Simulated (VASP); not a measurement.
# H2BrCl (Cm) in VASP: single point with PBE

Aim: the single point of H2BrCl with PBE.

Program: VASP 6.6.1. These are calculated values, not measurements. Logs are shortened: lines on timing, memory, paths and dates and some standing lists are left out, and cuts for length are marked.

### Step 1. The crystal as given

It takes space group Cm (No. 8, monoclinic). Conventional cell: a = 5.618 Å, b = 7.284 Å, c = 5.376 Å, α = 90.00°, β = 90.90°, γ = 90.00°. Br (site symmetry m) has 1 H at 1.46 Å as nearest neighbours. Around Cl (site symmetry m) lie 1 H at 1.32 Å. Around H (site symmetry m) lie 1 Cl at 1.32 Å. H (site symmetry m) is surrounded by 1 Br at 1.46 Å.

The cell comes from a database or a generator and needn't be the stable form of this composition.

### Step 2. Single point, PBE

Input file INCAR:

```
PREC = Accurate
ENCUT = 520
EDIFF = 1E-6
ISMEAR = 0
SIGMA = 0.01
LREAL = F
LASPH = T
NELM = 80
ALGO = Normal
ISIF = 2
LWAVE = F
LCHARG = F
GGA = PE
NBANDS = 16
```

Input file KPOINTS:

```
regular mesh
0
Gamma
  5 5 4
```

Input file POSCAR:

```
H2BrCl
1.0
    3.6417652459     -2.8089342858     -0.0211671277
    3.6417652459      2.8089342858      0.0211671277
    0.0000000000      0.0436883290      5.3755568726
Br Cl H
1 1 2
Direct
    0.2272877193      0.7727122807      0.0111929134
    0.7816664133      0.2183335867      0.4985670916
    0.9422463062      0.0577536938      0.3216369556
    0.0487995613      0.9512004387      0.8106030394
```

Potentials or basis: VASP PAW PBE potentials, release 64 (Br, Cl, H).

On the command line:

```console
$ cat potpaw_PBE.64/Br/POTCAR potpaw_PBE.64/Cl/POTCAR potpaw_PBE.64/H/POTCAR > POTCAR
$ mpirun -np 1 vasp_std > vasp.out
```

OUTCAR:

```text
PREC = Accurate
   ENCUT = 520
   EDIFF = 1E-6
   ISMEAR = 0
   LREAL = F
   LASPH = T
   NELM = 80
   ISIF = 2
   GGA = PE

 ion  position               nearest neighbor table
   1  0.227  0.773  0.011-   4 1.46
   2  0.782  0.218  0.499-   3 1.32
   3  0.942  0.058  0.322-   2 1.32
   4  0.049  0.951  0.811-   1 1.46

  LATTYP: Found a base centered monoclinic cell.
 ALAT       =     5.6180280773
 B/A-ratio  =     1.2964567623
 C/A-ratio  =     0.9568721139
 COS(beta)  =    -0.0156619009

  Lattice vectors:

 A1 = (  -3.6417652459,  -2.8089342858,  -0.0211671277)
 A2 = (   3.6417652459,  -2.8089342858,  -0.0211671277)
 A3 = (   0.0000000000,   0.0436883290,   5.3755568726)

Analysis of symmetry for initial positions (statically):
=====================================================================
 Subroutine PRICEL returns:
 Original cell was already a primitive cell.

 Routine SETGRP: Setting up the symmetry group for a
 base centered monoclinic supercell.

 Subroutine GETGRP returns: Found  2 space group operations
 (whereof  2 operations were pure point group operations)
 out of a pool of  4 trial point group operations.

The static configuration has the point symmetry C_1h.

Analysis of symmetry for dynamics (positions and initial velocities):
=====================================================================
 Subroutine PRICEL returns:
 Original cell was already a primitive cell.

 Routine SETGRP: Setting up the symmetry group for a
 base centered monoclinic supercell.

 Subroutine GETGRP returns: Found  2 space group operations
 (whereof  2 operations were pure point group operations)
 out of a pool of  4 trial point group operations.

The dynamic configuration has the point symmetry C_1h.

 Subroutine INISYM returns: Found  2 space group operations
 (whereof  2 operations are pure point group operations),
 and found     1 'primitive' translations

----------------------------------------------------------------------------------------

                                     Primitive cell

  volume of cell :     109.9716

  direct lattice vectors                    reciprocal lattice vectors
     3.641765246 -2.808934286 -0.021167128     0.137296055 -0.178014355  0.001446762
     3.641765246  2.808934286  0.021167128     0.137296055  0.178014355 -0.001446762
     0.000000000  0.043688329  5.375556873     0.000000000 -0.001401921  0.186038632

  length of vectors
     4.599240587  4.599240587  5.375734402     0.224814168  0.224814168  0.186043914

  position of ions in fractional coordinates (direct lattice)
     0.227287719  0.772712281  0.011192913
     0.781666413  0.218333587  0.498567092
     0.942246306  0.057753694  0.321636956
     0.048799561  0.951200439  0.810603039

  ion indices of the primitive-cell ions
   primitive index   ion index
                 1           1
                 2           2
                 3           3
                 4           4

----------------------------------------------------------------------------------------

 KPOINTS: regular mesh

Automatic generation of k-mesh.
 Grid dimensions read from file:
 generate k-points for:    5    5    4

 Generating k-lattice:

  Cartesian coordinates                     Fractional coordinates (reciprocal lattice)
     0.027459211 -0.035602871  0.000289352     0.200000000 -0.000000000  0.000000000
     0.027459211  0.035602871 -0.000289352    -0.000000000  0.200000000  0.000000000
     0.000000000 -0.000350480  0.046509658     0.000000000  0.000000000  0.250000000

  Length of vectors
     0.044962834  0.044962834  0.046510979

  Shift w.r.t. Gamma in fractional coordinates (k-lattice)
     0.000000000  0.000000000  0.000000000

 Subroutine IBZKPT returns following result:
 ===========================================

 Found     33 irreducible k-points:

 Following reciprocal coordinates:
            Coordinates               Weight
  0.000000  0.000000  0.000000      1.000000
  0.200000 -0.000000 -0.000000      4.000000
  0.400000  0.000000 -0.000000      4.000000
  0.200000  0.200000  0.000000      2.000000
  0.400000  0.200000  0.000000      4.000000
 -0.400000  0.200000  0.000000      4.000000
[... 16 lines left out ...]
  0.400000 -0.400000  0.250000      2.000000
  0.200000 -0.200000  0.250000      2.000000
 [... further k-points ...]
   k-points           NKPTS =     33   k-points in BZ     NKDIM =     33   number of bands    NBANDS=     16
   number of dos      NEDOS =    301   number of ions     NIONS =      4
   total plane-waves  NPLWV =  51840
   dimension x,y,z NGX =    36 NGY =   36 NGZ =   40
   dimension x,y,z NGXF=    72 NGYF=   72 NGZF=   80
   ions per type =               1   1   2
   NGX,Y,Z   is equivalent  to a cutoff of  13.01, 13.01, 12.37 a.u.
   NGXF,Y,Z  is equivalent  to a cutoff of  26.03, 26.03, 24.74 a.u.
 SYSTEM =  unknown system
   PREC   = accura    normal or accurate (medium, high low for compatibility)
   ISTART =      0    job   : 0-new  1-cont  2-samecut
   ICHARG =      2    charge: 1-file 2-atom 10-const
   ISPIN  =      1    spin polarized calculation?
   LNONCOLLINEAR =      F non collinear calculations
   LSORBIT =      F    spin-orbit coupling
   LASPH  =      T    aspherical Exc in radial PAW
   ENCUT  =  520.0 eV  38.22 Ry    6.18 a.u.   8.55  8.55 10.00*2*pi/ulx,y,z
   NELM   =     80;   NELMIN=  2; NELMDL= -5     # of ELM steps
   EDIFF  = 0.1E-05   stopping-criterion for ELM
   LREAL  =      F    real-space projection
   EDIFFG = 0.1E-04   stopping-criterion for IOM
   NSW    =      0    number of steps for IOM
   IBRION =     -1    ionic relax: 0-MD 1-quasi-New 2-CG
   NFREE  =      0    steps in history (QN), initial steepest desc. (CG)
   ISIF   =      2    stress and relaxation
   ISYM   =      2    0-nonsym 1-usesym 2-fastsym
   POTIM  = 0.5000    time-step for ionic-motion
   TEBEG  =    0.0;   TEEND  =   0.0 temperature during run
   PSTRESS=    0.0 pullay stress
   NELECT =      16.0000    total number of electrons
   NUPDOWN=      -1.0000    fix difference up-down
   EMIN   =  10.00;   EMAX   =-10.00  energy-range for DOS
   EFERMI =   0.00;   METHOD = LEGACY
   ISMEAR =     0;   SIGMA  =   0.01  broadening in eV -4-tet -1-fermi 0-gaus
   EFERMI_NEDOS =   21; number of points for ismear=-14 and -15
   IALGO  =     38    algorithm
   IMIX   =      4    mixing-type and parameters
     AMIX     =   0.40;   BMIX     =  1.00
     AMIX_MAG =   1.60;   BMIX_MAG =  1.00
  volume/ion in A,a.u.               =      27.49       185.53
  Fermi-wavevector in a.u.,A,eV,Ry     =   0.861036  1.627122 10.087131  0.741383
  Thomas-Fermi vector in A             =   1.978630
   LORBIT       =      0    0 simple, 1 ext, 2 COOP (PROOUT), +10 PAW based schemes
   GGA     = PE    functional components
   LHFCALC =     F    Hartree Fock is set to
   AEXX    =    0.0000 exact exchange contribution
   IVDW    =     0    specifies the selected vdW correction
   LEPSILON=     F    determine dielectric tensor
   LRPA    =     F    only Hartree local field effects (RPA)
 non-spin polarized calculation
 Gauss-broadening in eV      SIGMA  =   0.01
  energy-cutoff  :      520.00
  volume of cell :      109.97
 maximum number of plane-waves:      2981
 NGX is ok and might be reduce to    36
   NGX = 17   NGY = 17   NGZ = 19

 number of electron      16.0000000 magnetization

 Free energy of the ion-electron system (eV)
  ---------------------------------------------------
  ext. energy  EPLUGINS =         0.00000000
  ---------------------------------------------------
  free energy    TOTEN  =       -11.79062943 eV

  energy without entropy =      -11.79062943  energy(sigma->0) =      -11.79062943

 E-fermi :  -3.3209     XC(G=0):  -6.1545

 val. band max:       -3.4143380674   @ k =   0.0000  -0.0000   0.5000
 cond. band min:       1.7090275613   @ k =   0.0000   0.0000   0.0000
 fundamental gap:      5.1233656287
 Fermi energy:        -3.3209358269

 k-point     1 :       0.0000    0.0000    0.0000
  band No.  band energies     occupation
      1     -17.5060      2.00000
      2     -16.6387      2.00000
      3      -8.1097      2.00000
      4      -7.2074      2.00000
      5      -4.2430      2.00000
      6      -4.1610      2.00000
[... 8 lines left out ...]
     15       8.7759      0.00000
     16       9.2852      0.00000

 k-point     2 :       0.2000   -0.0000   -0.0000
  band No.  band energies     occupation
      1     -17.4881      2.00000
      2     -16.6454      2.00000
      3      -8.1024      2.00000
      4      -7.1851      2.00000
      5      -4.3739      2.00000
      6      -4.2153      2.00000
[... 8 lines left out ...]
     15       8.5444      0.00000
     16       8.7651      0.00000

 k-point     3 :       0.4000    0.0000   -0.0000
  band No.  band energies     occupation
      1     -17.4579      2.00000
      2     -16.6572      2.00000
      3      -8.0920      2.00000
      4      -7.1441      2.00000
      5      -4.6047      2.00000
      6      -4.2786      2.00000
[... 8 lines left out ...]
     15       7.8391      0.00000
     16       8.4311      0.00000

 k-point     4 :       0.2000    0.2000    0.0000
  band No.  band energies     occupation
      1     -17.4866      2.00000
      2     -16.6328      2.00000
      3      -8.0892      2.00000
      4      -7.2449      2.00000
      5      -4.3338      2.00000
      6      -4.2795      2.00000
[... 8 lines left out ...]
     15       7.9954      0.00000
     16       9.2546      0.00000
[... 324 lines left out ...]
 k-point    22 :       0.2000   -0.4000    0.2500
  band No.  band energies     occupation
      1     -17.4200      2.00000
      2     -16.6840      2.00000
      3      -8.0578      2.00000
      4      -7.3370      2.00000
      5      -4.4691      2.00000
      6      -4.3318      2.00000
[... 8 lines left out ...]
     15       7.4845      0.00000
     16       9.2241      0.00000

 k-point    23 :       0.4000   -0.4000    0.2500
  band No.  band energies     occupation
      1     -17.4163      2.00000
      2     -16.6664      2.00000
      3      -8.0160      2.00000
      4      -7.3737      2.00000
      5      -4.6139      2.00000
      6      -4.3088      2.00000
[... 8 lines left out ...]
     15       8.4071      0.00000
     16       9.7601      0.00000

 k-point    24 :       0.2000   -0.2000    0.2500
  band No.  band energies     occupation
      1     -17.4321      2.00000
      2     -16.6943      2.00000
      3      -8.0879      2.00000
      4      -7.2492      2.00000
      5      -4.4728      2.00000
      6      -4.3182      2.00000
[... 8 lines left out ...]
     15       8.1805      0.00000
     16       9.1033      0.00000

 [... further k-points ...]

------------------------ aborting loop because EDIFF is reached ----------------------------------------

  FORCE on cell =-STRESS in cart. coord.  units (eV):
  Direction    XX          YY          ZZ          XY          YZ          ZX
  --------------------------------------------------------------------------------------
  -------------------------------------------------------------------------------------
  Total       -0.0103532     -0.0897561     -0.0948105      0.0000000     -0.0671229      0.0000000
  in kB       -0.1508352     -1.3076579     -1.3812957      0.0000000     -0.9779152      0.0000000
  external PRESSURE =      -0.9465963 kB  Pullay stress =       0.0000000 kB

 VOLUME and BASIS-vectors are now :
 -----------------------------------------------------------------------------
  energy-cutoff  :      520.00
  volume of cell :      109.97
      direct lattice vectors                 reciprocal lattice vectors
     3.641765246 -2.808934286 -0.021167128     0.137296055 -0.178014355  0.001446762
     3.641765246  2.808934286  0.021167128     0.137296055  0.178014355 -0.001446762
     0.000000000  0.043688329  5.375556873     0.000000000 -0.001401921  0.186038632

 POSITION                                       TOTAL-FORCE (eV/Angst)
 -----------------------------------------------------------------------------------
      3.64177      1.53255      0.07171         0.000000     -0.010204      0.002922
      3.64177     -1.56058      2.66815         0.000000     -0.069920     -0.074593
      3.64177     -2.47043      1.71026         0.000000      0.073938      0.076259
      3.64177      2.57020      4.37654         0.000000      0.006186     -0.004588
 -----------------------------------------------------------------------------------
    total drift:                               -0.000000     -0.000185     -0.000579

  FREE ENERGIE OF THE ION-ELECTRON SYSTEM (eV)
  ---------------------------------------------------
  free  energy   TOTEN  =       -11.7906294265 eV

  energy  without entropy=      -11.7906294265  energy(sigma->0) =      -11.79062943
```

It took 30 s on 1 thread of AMD EPYC 9R45 (Zen 5), shared host; peak memory 0.21 GiB.

What came out:

```yaml
Free_energy: -11.7906 eV
Pressure: -0.1 GPa
Largest_force: 0.106 eV/Å
Band_gap_on_the_k_mesh: 5.12 eV, indirect (least direct gap 5.14 eV)
```

Forces in eV/Å, atoms in the order of the input:
```
Br   0.000 -0.010  0.003
Cl   0.000 -0.070 -0.075
H    0.000  0.074  0.076
H    0.000  0.006 -0.005
```

Stress tensor (GPa, compression positive):
```
-0.02  0.00  0.00
 0.00 -0.13 -0.10
 0.00 -0.10 -0.14
```

Caveat: an odd mesh through Γ misses points on the zone boundary, where band edges often lie.
